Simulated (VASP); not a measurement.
# Al₂O₃: convergence, self-consistent run

Al₂O₃, P1 (no. 1), 40 atoms in the cell. PBE; PAW potentials Al, O (PBE set). VASP 6.6.1.

Wanted: energy within 2 meV/atom; forces within 0.01 eV/Å.

What the run is for: forces in a large cell; Accuracy asked: standard; Cell repeated: 2 × 2 × 1.

POSCAR:
```
Al2O3
1.0
    4.7605000000      2.7484759564      8.6637333334
   -4.7605000000      2.7484759564      8.6637333334
    0.0000000000     -2.7484759565      4.3318666667
Al O
16 24
Direct
    0.4233300000      0.4267760000      0.8638830000
    0.4256760000      0.9282170000      0.8518830000
    0.9241920000      0.4279970000      0.8387520000
    0.9183110000      0.9328400000      0.8465470000
    0.3266150000      0.3190460000      0.6446590000
    0.3319660000      0.8199170000      0.6427620000
    0.8234950000      0.3207240000      0.6508060000
    0.8224410000      0.8258010000      0.6449040000
    0.0676400000      0.0705430000      0.1629510000
    0.0762400000      0.5744850000      0.1378150000
    0.5723760000      0.0752470000      0.1496620000
    0.5740620000      0.5773670000      0.1433520000
    0.1761260000      0.1769870000      0.3667040000
    0.1846920000      0.6749660000      0.3373440000
    0.6722830000      0.1805990000      0.3596260000
[... 12 lines left out ...]
    0.7188790000      0.5239070000      0.7632790000
    0.4721180000      0.1303050000      0.5467430000
    0.4716790000      0.6234610000      0.5488120000
    0.9727230000      0.1260920000      0.5486260000
    0.9738430000      0.6274210000      0.5535410000
    0.1235960000      0.2818650000      0.9392500000
    0.1227240000      0.7839290000      0.9331550000
    0.6198170000      0.2803080000      0.9434370000
    0.6264460000      0.7790390000      0.9388300000
    0.2721830000      0.4714440000      0.2556860000
    0.2770290000      0.9704230000      0.2519840000
    0.7699360000      0.4722020000      0.2474830000
    0.7757020000      0.9711920000      0.2497280000
```

The series start from Plane-wave cutoff (eV): 460; Projection operators (LREAL): Auto, ROPT -0.00025; Precision mode (PREC): Normal; Electronic threshold (eV): 1e-5; Parallel layout: defaults; Data layout and linear algebra: defaults. Each series keeps the choices made before it, and each single choice may use up half of a tolerance.

## Plane-wave cutoff (eV)

| Plane-wave cutoff (eV) | Energy less reference (meV/atom) | Forces, largest deviation (eV/Å) | SCF iterations |
|---|---|---|---|
| 360 | -25.4 | 0.048 | 14 |
| 400 | -11.9 | 0.021 | 14 |
| 460 | 0.4 | 0.009 | 14 |
| 520 | 3.0 | 0.010 | 14 |
| 640 (reference) | 0.0 | 0.000 | 14 |

## Projection operators (LREAL)

| Projection operators (LREAL) | Energy less reference (meV/atom) | Forces, largest deviation (eV/Å) | SCF iterations | Time (s) |
|---|---|---|---|---|
| Auto, ROPT -0.005 | -10.3 | 0.219 | 14 | 42 |
| Auto, ROPT -0.002 | 0.1 | 0.049 | 14 | 43 |
| Auto, ROPT -0.001 | -0.1 | 0.033 | 14 | 43 |
| Auto, ROPT -0.0005 | 0.0 | 0.011 | 14 | 42 |
| Auto, ROPT -0.00025 | 0.1 | 0.011 | 14 | 50 |
| Auto, ROPT -0.0001 | -0.2 | 0.002 | 14 | 48 |
| False (reference) | 0.0 | 0.000 | 14 | 54 |

## Precision mode (PREC)

| Precision mode (PREC) | Energy less reference (meV/atom) | Forces, largest deviation (eV/Å) | SCF iterations | Time (s) |
|---|---|---|---|---|
| SingleN | -0.8 | 0.007 | 14 | 46 |
| Normal | 0.0 | 0.003 | 14 | 48 |
| Accurate (reference) | 0.0 | 0.000 | 14 | 131 |

## Electronic threshold (eV)

| Electronic threshold (eV) | Energy less reference (meV/atom) | Forces, largest deviation (eV/Å) | SCF iterations | Time (s) |
|---|---|---|---|---|
| 0.001 | 0.0 | 0.007 | 11 | 38 |
| 0.0001 | 0.0 | 0.002 | 13 | 46 |
| 1e-5 | 0.0 | 0.000 | 14 | 48 |
| 1e-6 | 0.0 | 0.000 | 15 | 52 |
| 1e-7 (reference) | 0.0 | 0.000 | 16 | 51 |

## Parallel layout

| Parallel layout | Energy less reference (meV/atom) | Forces, largest deviation (eV/Å) | SCF iterations | Time (s) |
|---|---|---|---|---|
| defaults | 0.0 | 0.000 | 13 | 46 |
| NCORE=2 | 0.0 | 0.000 | 13 | 39 |
| NCORE=4 | 0.0 | 0.000 | 13 | 36 |
| NCORE=8 | 0.0 | 0.000 | 13 | 35 |
| KPAR=2 | 0.0 | 0.000 | 13 | 37 |
| KPAR=2 NCORE=2 | 0.0 | 0.000 | 13 | 33 |
| KPAR=4 | 0.0 | 0.000 | 13 | 40 |
| KPAR=4 NCORE=2 | 0.0 | 0.000 | 13 | 36 |
| NPAR=2 | 0.0 | 0.000 | 13 | 34 |

## Data layout and linear algebra

| Data layout and linear algebra | Energy less reference (meV/atom) | Forces, largest deviation (eV/Å) | SCF iterations | Time (s) |
|---|---|---|---|---|
| defaults | 0.0 | 0.000 | 13 | 46 |
| LPLANE=False | 0.0 | 0.000 | 13 | 42 |
| LSCALAPACK=False | 0.0 | 0.000 | 13 | 40 |
| LSCALU=True | 0.0 | 0.000 | 13 | 40 |

## Question

The rows run from the loosest to the tightest (no order: parallel layout, data layout and linear algebra). For each series: choose the loosest value from which every tighter one stays within half of the tolerance; where there is no order, keep the first row unless others stay within half of the tolerance and take at least 30 % less time, and then take the fastest.

## Answer

- Plane-wave cutoff (eV): 640, the tightest run, since the next looser one is off by more than half of the tolerance (convergence isn't shown beyond it)
- Projection operators (LREAL): Auto, ROPT -0.0001
- Precision mode (PREC): Normal
- Electronic threshold (eV): 0.0001
- Parallel layout: defaults
- Data layout and linear algebra: defaults

## All choices together

| Input | Energy less reference (meV/atom) | Forces, largest deviation (eV/Å) |
|---|---|---|
| the program's defaults (naive) | -11.4 | 0.040 |
| chosen settings | -0.2 | 0.003 |
| reference settings throughout | 0.0 | 0.000 |

The chosen settings stay within the tolerance of the reference run, but the reference itself isn't shown to be converged in: Plane-wave cutoff (eV).

## The input

INCAR:
```
GGA      = PE             # functional
ISMEAR   = 0              # smearing method
SIGMA    = 0.03           # smearing width, eV
LWAVE    = False          # write WAVECAR
LCHARG   = False          # write CHGCAR
ISIF     = 2              # what is computed and relaxed
ISYM     = 0            
PREC     = Normal         # precision mode
LASPH    = True           # aspherical terms in the spheres
LREAL    = Auto         
ALGO     = Normal         # electronic algorithm
EDIFF    = 1E-4           # SCF threshold, eV
NELM     = 120            # most SCF steps
GGA_COMPAT= False        
ENCUT    = 640            # plane-wave cutoff, eV
EFERMI   = MIDGAP       
ROPT     = -0.0001 -0.0001
```

KPOINTS:
```
k-points
0
Gamma
  2 2 3
```

Commands:
```
cat potpaw_PBE.64/Al/POTCAR potpaw_PBE.64/O/POTCAR > POTCAR
mpirun -np 8 vasp_std > vasp.out
```

Limits: Only the k mesh 2 × 2 × 3 was run, so its error is untested.

The chosen input took VASP 6.6.1 46 s on 8 cores (AMD EPYC 9R45 (Zen 5)), a shared host.

## An input that fails: Gamma-only program on a mesh of k points

VASP's message: You are using the Gamma-point-only version with more than one k-point or some other non-Gamma k-point.

k mesh: 2 × 2 × 3 becomes 2 × 2 × 2.

Changes against the starting input:
```
- NELM = 120
+ NELM = 55
- vasp_std
+ vasp_gam
(KPOINTS)
-k-points
+Automatic mesh
-  2 2 3
+  2 2 2
+  0 0 0
```
